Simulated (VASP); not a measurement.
# LaAl2Ge2 (P-3m1) in VASP: single point with PBE

Aim: the single point of LaAl2Ge2 with PBE.

Program: VASP 6.6.1. These are calculated values, not measurements. Logs are shortened: lines on timing, memory, paths and dates and some standing lists are left out, and cuts for length are marked.

## (1) Starting point

It takes space group P-3m1 (No. 164, trigonal). Conventional cell: a = 4.278 Å, b = 4.278 Å, c = 7.078 Å, α = 90.00°, β = 90.00°, γ = 120.00°. La (site symmetry -3m) is surrounded by 6 Ge at 3.14 Å and 6 Al at 3.57 Å. Al (site symmetry 3m) has 4 Ge at 2.55 to 2.57 Å as nearest neighbours. Around Ge (site symmetry 3m) lie 4 Al at 2.55 to 2.57 Å.

The cell comes from a database or a generator and needn't be the stable form of this composition.

## (2) Single point, PBE

Input file INCAR:

```
SYSTEM = LaAl2Ge2
PREC = Accurate
ENCUT = 520
EDIFF = 1E-7
ISMEAR = 0
SIGMA = 0.1
LREAL = .FALSE.
LASPH = .TRUE.
NELM = 100
ALGO = Normal
ISIF = 2
LWAVE = .FALSE.
LCHARG = .FALSE.
GGA = PE
NBANDS = 30
```

Input file KPOINTS:

```
Automatic mesh
0
G
  6 6 4
  0 0 0
```

Input file POSCAR:

```
LaAl2Ge2
1.0
    4.2782370000      0.0000000000      0.0000000000
   -2.1391180000      3.7050620000      0.0000000000
    0.0000000000      0.0000000000      7.0780000000
La Al Ge
1 2 2
Direct
    0.0000000000      0.0000000000      0.0000000000
    0.6666670000      0.3333330000      0.3642720000
    0.3333330000      0.6666670000      0.6357280000
    0.6666670000      0.3333330000      0.7269210000
    0.3333330000      0.6666670000      0.2730790000
```

Potentials or basis: VASP PAW PBE potentials, release 64 (La, Al, Ge_d).

On the command line:

```console
> cat potpaw_PBE.64/La/POTCAR potpaw_PBE.64/Al/POTCAR potpaw_PBE.64/Ge_d/POTCAR > POTCAR
> mpirun -np 1 vasp_std > vasp.out
```

OUTCAR:

```text
SYSTEM = LaAl2Ge2
   PREC = Accurate
   ENCUT = 520
   EDIFF = 1E-7
   ISMEAR = 0
   LREAL = .FALSE.
   LASPH = .TRUE.
   NELM = 100
   ISIF = 2
   GGA = PE

 ion  position               nearest neighbor table
   1  0.000  0.000  0.000-   4 3.14   5 3.14   5 3.14   4 3.14   4 3.14   5 3.14
   2  0.667  0.333  0.364-   5 2.55   5 2.55   5 2.55   4 2.57   3 3.13   3 3.13   3 3.13
   3  0.333  0.667  0.636-   4 2.55   4 2.55   4 2.55   5 2.57   2 3.13   2 3.13   2 3.13
   4  0.667  0.333  0.727-   3 2.55   3 2.55   3 2.55   2 2.57   1 3.14   1 3.14   1 3.14
   5  0.333  0.667  0.273-   2 2.55   2 2.55   2 2.55   3 2.57   1 3.14   1 3.14   1 3.14

  LATTYP: Found a hexagonal cell.
 ALAT       =     4.2782370000
 C/A-ratio  =     1.6544197996

  Lattice vectors:

 A1 = (   4.2782370000,   0.0000000000,   0.0000000000)
 A2 = (  -2.1391180000,   3.7050620000,   0.0000000000)
 A3 = (   0.0000000000,   0.0000000000,   7.0780000000)

Analysis of symmetry for initial positions (statically):
=====================================================================
 Subroutine PRICEL returns:
 Original cell was already a primitive cell.

 Routine SETGRP: Setting up the symmetry group for a
 hexagonal supercell.

 Subroutine GETGRP returns: Found 12 space group operations
 (whereof 12 operations were pure point group operations)
 out of a pool of 24 trial point group operations.

The static configuration has the point symmetry D_3d.

Analysis of symmetry for dynamics (positions and initial velocities):
=====================================================================
 Subroutine PRICEL returns:
 Original cell was already a primitive cell.

 Routine SETGRP: Setting up the symmetry group for a
 hexagonal supercell.

 Subroutine GETGRP returns: Found 12 space group operations
 (whereof 12 operations were pure point group operations)
 out of a pool of 24 trial point group operations.

The dynamic configuration has the point symmetry D_3d.

 Subroutine INISYM returns: Found 12 space group operations
 (whereof 12 operations are pure point group operations),
 and found     1 'primitive' translations

----------------------------------------------------------------------------------------

                                     Primitive cell

  volume of cell :     112.1943

  direct lattice vectors                    reciprocal lattice vectors
     4.278237000  0.000000000  0.000000000     0.233741142  0.134950477  0.000000000
    -2.139118000  3.705062000  0.000000000     0.000000000  0.269901017  0.000000000
     0.000000000  0.000000000  7.078000000     0.000000000  0.000000000  0.141282848

  length of vectors
     4.278237000  4.278236815  7.078000000     0.269901005  0.269901017  0.141282848

  position of ions in fractional coordinates (direct lattice)
     0.000000000  0.000000000  0.000000000
     0.666667000  0.333333000  0.364272000
     0.333333000  0.666667000  0.635728000
     0.666667000  0.333333000  0.726921000
     0.333333000  0.666667000  0.273079000

  ion indices of the primitive-cell ions
   primitive index   ion index
                 1           1
                 2           2
                 3           3
                 4           4
                 5           5

----------------------------------------------------------------------------------------

 KPOINTS: Automatic mesh

Automatic generation of k-mesh.
 Grid dimensions read from file:
 generate k-points for:    6    6    4

 Generating k-lattice:

  Cartesian coordinates                     Fractional coordinates (reciprocal lattice)
     0.038956857  0.022491746  0.000000000     0.166666667  0.000000000  0.000000000
     0.000000000  0.044983503  0.000000000     0.000000000  0.166666667  0.000000000
     0.000000000  0.000000000  0.035320712     0.000000000  0.000000000  0.250000000

  Length of vectors
     0.044983501  0.044983503  0.035320712

  Shift w.r.t. Gamma in fractional coordinates (k-lattice)
     0.000000000  0.000000000  0.000000000

 Subroutine IBZKPT returns following result:
 ===========================================

 Found     24 irreducible k-points:

 Following reciprocal coordinates:
            Coordinates               Weight
  0.000000  0.000000  0.000000      1.000000
  0.166667  0.000000  0.000000      6.000000
  0.333333  0.000000  0.000000      6.000000
  0.500000  0.000000  0.000000      3.000000
  0.166667  0.166667  0.000000      6.000000
  0.333333  0.166667  0.000000     12.000000
[... 16 lines left out ...]
  0.333333  0.166667  0.500000     12.000000
  0.333333  0.333333  0.500000      2.000000
   k-points           NKPTS =     24   k-points in BZ     NKDIM =     24   number of bands    NBANDS=     30
   number of dos      NEDOS =    301   number of ions     NIONS =      5
   total plane-waves  NPLWV =  55296
   dimension x,y,z NGX =    32 NGY =   32 NGZ =   54
   dimension x,y,z NGXF=    64 NGYF=   64 NGZF=  108
   ions per type =               1   2   2
   NGX,Y,Z   is equivalent  to a cutoff of  12.43, 12.43, 12.68 a.u.
   NGXF,Y,Z  is equivalent  to a cutoff of  24.87, 24.87, 25.37 a.u.
 SYSTEM =  LaAl2Ge2
   PREC   = accura    normal or accurate (medium, high low for compatibility)
   ISTART =      0    job   : 0-new  1-cont  2-samecut
   ICHARG =      2    charge: 1-file 2-atom 10-const
   ISPIN  =      1    spin polarized calculation?
   LNONCOLLINEAR =      F non collinear calculations
   LSORBIT =      F    spin-orbit coupling
   LASPH  =      T    aspherical Exc in radial PAW
   ENCUT  =  520.0 eV  38.22 Ry    6.18 a.u.   7.95  7.95 13.16*2*pi/ulx,y,z
   NELM   =    100;   NELMIN=  2; NELMDL= -5     # of ELM steps
   EDIFF  = 0.1E-06   stopping-criterion for ELM
   LREAL  =      F    real-space projection
   EDIFFG = 0.1E-05   stopping-criterion for IOM
   NSW    =      0    number of steps for IOM
   IBRION =     -1    ionic relax: 0-MD 1-quasi-New 2-CG
   NFREE  =      0    steps in history (QN), initial steepest desc. (CG)
   ISIF   =      2    stress and relaxation
   ISYM   =      2    0-nonsym 1-usesym 2-fastsym
   POTIM  = 0.5000    time-step for ionic-motion
   TEBEG  =    0.0;   TEEND  =   0.0 temperature during run
   PSTRESS=    0.0 pullay stress
   NELECT =      45.0000    total number of electrons
   NUPDOWN=      -1.0000    fix difference up-down
   EMIN   =  10.00;   EMAX   =-10.00  energy-range for DOS
   EFERMI =   0.00;   METHOD = LEGACY
   ISMEAR =     0;   SIGMA  =   0.10  broadening in eV -4-tet -1-fermi 0-gaus
   EFERMI_NEDOS =   21; number of points for ismear=-14 and -15
   IALGO  =     38    algorithm
   IMIX   =      4    mixing-type and parameters
     AMIX     =   0.40;   BMIX     =  1.00
     AMIX_MAG =   1.60;   BMIX_MAG =  1.00
  volume/ion in A,a.u.               =      22.44       151.42
  Fermi-wavevector in a.u.,A,eV,Ry     =   1.207319  2.281502 19.832113  1.457619
  Thomas-Fermi vector in A             =   2.342960
   LORBIT       =      0    0 simple, 1 ext, 2 COOP (PROOUT), +10 PAW based schemes
   GGA     = PE    functional components
   LHFCALC =     F    Hartree Fock is set to
   AEXX    =    0.0000 exact exchange contribution
   IVDW    =     0    specifies the selected vdW correction
   LEPSILON=     F    determine dielectric tensor
   LRPA    =     F    only Hartree local field effects (RPA)
 non-spin polarized calculation
 Gauss-broadening in eV      SIGMA  =   0.10
  energy-cutoff  :      520.00
  volume of cell :      112.19
 maximum number of plane-waves:      3048
   NGX = 15   NGY = 15   NGZ = 27

 number of electron      44.9999973 magnetization

 Free energy of the ion-electron system (eV)
  ---------------------------------------------------
  ext. energy  EPLUGINS =         0.00000000
  ---------------------------------------------------
  free energy    TOTEN  =       -23.81692301 eV

  energy without entropy =      -23.80855508  energy(sigma->0) =      -23.81273904

 E-fermi :   7.2087     XC(G=0): -10.0397

 val. band max:        7.2000159857   @ k =   0.1667   0.0000   0.5000
 cond. band min:       7.2604241763   @ k =  -0.1667   0.5000   0.2500
 fundamental gap:      0.0604081906
 Fermi energy:         7.2086813497

 k-point     1 :       0.0000    0.0000    0.0000
  band No.  band energies     occupation
      1     -25.8256      2.00000
      2     -17.1414      2.00000
      3     -17.1414      2.00000
      4     -17.1406      2.00000
      5     -17.1406      2.00000
      6     -17.1242      2.00000
[... 22 lines left out ...]
     29       8.6377      0.00000
     30       8.7507      0.00000

 k-point     2 :       0.1667    0.0000    0.0000
  band No.  band energies     occupation
      1     -25.8185      2.00000
      2     -17.1420      2.00000
      3     -17.1411      2.00000
      4     -17.1400      2.00000
      5     -17.1393      2.00000
      6     -17.1236      2.00000
[... 22 lines left out ...]
     29       8.8768      0.00000
     30       9.0110      0.00000

 k-point     3 :       0.3333    0.0000    0.0000
  band No.  band energies     occupation
      1     -25.8041      2.00000
      2     -17.1423      2.00000
      3     -17.1402      2.00000
      4     -17.1398      2.00000
      5     -17.1372      2.00000
      6     -17.1226      2.00000
[... 22 lines left out ...]
     29       9.0330      0.00000
     30       9.0580      0.00000

 k-point     4 :       0.5000    0.0000    0.0000
  band No.  band energies     occupation
      1     -25.7969      2.00000
      2     -17.1422      2.00000
      3     -17.1399      2.00000
      4     -17.1398      2.00000
      5     -17.1362      2.00000
      6     -17.1221      2.00000
[... 22 lines left out ...]
     29       9.0124      0.00000
     30       9.0668      0.00000

 k-point     5 :       0.1667    0.1667    0.0000
  band No.  band energies     occupation
      1     -25.8077      2.00000
      2     -17.1424      2.00000
      3     -17.1400      2.00000
      4     -17.1392      2.00000
      5     -17.1386      2.00000
      6     -17.1227      2.00000
[... 22 lines left out ...]
     29       9.0254      0.00000
     30       9.0468      0.00000
[... 526 lines left out ...]
     29       9.0776      0.00000
     30       9.2261      0.00000

 k-point    22 :       0.1667    0.1667    0.5000
  band No.  band energies     occupation
      1     -25.8077      2.00000
      2     -17.1412      2.00000
      3     -17.1407      2.00000
      4     -17.1405      2.00000
      5     -17.1376      2.00000
      6     -17.1228      2.00000
[... 22 lines left out ...]
     29       9.0134      0.00000
     30       9.1977      0.00000

 k-point    23 :       0.3333    0.1667    0.5000
  band No.  band energies     occupation
      1     -25.7969      2.00000
      2     -17.1424      2.00000
      3     -17.1397      2.00000
      4     -17.1395      2.00000
      5     -17.1364      2.00000
      6     -17.1221      2.00000
[... 22 lines left out ...]
     29       9.0578      0.00000
     30       9.1857      0.00000

 k-point    24 :       0.3333    0.3333    0.5000
  band No.  band energies     occupation
      1     -25.7933      2.00000
      2     -17.1415      2.00000
      3     -17.1401      2.00000
      4     -17.1401      2.00000
      5     -17.1354      2.00000
      6     -17.1217      2.00000
[... 22 lines left out ...]
     29       9.0742      0.00000
     30       9.2035      0.00000

------------------------ aborting loop because EDIFF is reached ----------------------------------------

  FORCE on cell =-STRESS in cart. coord.  units (eV):
  Direction    XX          YY          ZZ          XY          YZ          ZX
  --------------------------------------------------------------------------------------
  -------------------------------------------------------------------------------------
  Total        1.0293573      1.0293573      0.4119363      0.0000001      0.0000000     -0.0000000
  in kB       14.6996111     14.6996117      5.8826067      0.0000020      0.0000000     -0.0000000
  external PRESSURE =      11.7606098 kB  Pullay stress =       0.0000000 kB

 VOLUME and BASIS-vectors are now :
 -----------------------------------------------------------------------------
  energy-cutoff  :      520.00
  volume of cell :      112.19
      direct lattice vectors                 reciprocal lattice vectors
     4.278237000  0.000000000  0.000000000     0.233741142  0.134950477  0.000000000
    -2.139118000  3.705062000  0.000000000     0.000000000  0.269901017  0.000000000
     0.000000000  0.000000000  7.078000000     0.000000000  0.000000000  0.141282848

 POSITION                                       TOTAL-FORCE (eV/Angst)
 -----------------------------------------------------------------------------------
      0.00000      0.00000      0.00000        -0.000000      0.000000      0.000000
      2.13912      1.23502      2.57832        -0.000000     -0.000000     -0.090781
     -0.00000      2.47004      4.49968        -0.000000      0.000000      0.090781
      2.13912      1.23502      5.14515        -0.000000     -0.000000      0.214618
     -0.00000      2.47004      1.93285         0.000000      0.000000     -0.214618
 -----------------------------------------------------------------------------------
    total drift:                                0.000000      0.000000      0.000000

  FREE ENERGIE OF THE ION-ELECTRON SYSTEM (eV)
  ---------------------------------------------------
  free  energy   TOTEN  =       -23.8169230070 eV

  energy  without entropy=      -23.8085550808  energy(sigma->0) =      -23.81273904
```

It took 45 s on 1 thread of Intel Xeon 6975P-C (Granite Rapids), shared host; peak memory 0.28 GiB.

What came out:

| Item | Value |
| --- | --- |
| Free energy | -23.8169 eV |
| Pressure | 1.2 GPa |
| Largest force | 0.215 eV/Å |
| Band gap on the k mesh | none (metal or under the smearing width) |

Forces on the atoms (eV/Å):
```
La   0.000  0.000  0.000
Al   0.000  0.000 -0.091
Al   0.000  0.000  0.091
Ge   0.000  0.000  0.215
Ge   0.000  0.000 -0.215
```

Levels at points of the mesh, in eV from the Fermi level:
```csv
k point,band 20,band 21,band 22,band 23,band 24,band 25,band 26,band 27
"(0.00, 0.00, 0.00)",-0.92,-0.58,-0.58,-0.14,0.30,0.98,0.98,1.40
"(0.50, 0.00, 0.00)",-2.85,-2.62,-2.20,-1.04,1.23,1.55,1.60,1.72
"(0.00, 0.00, 0.50)",-1.75,-1.55,-1.55,-0.68,0.40,0.67,0.67,1.60
"(0.50, 0.00, 0.50)",-3.18,-1.38,-1.09,-0.85,-0.16,1.31,1.63,1.78
```
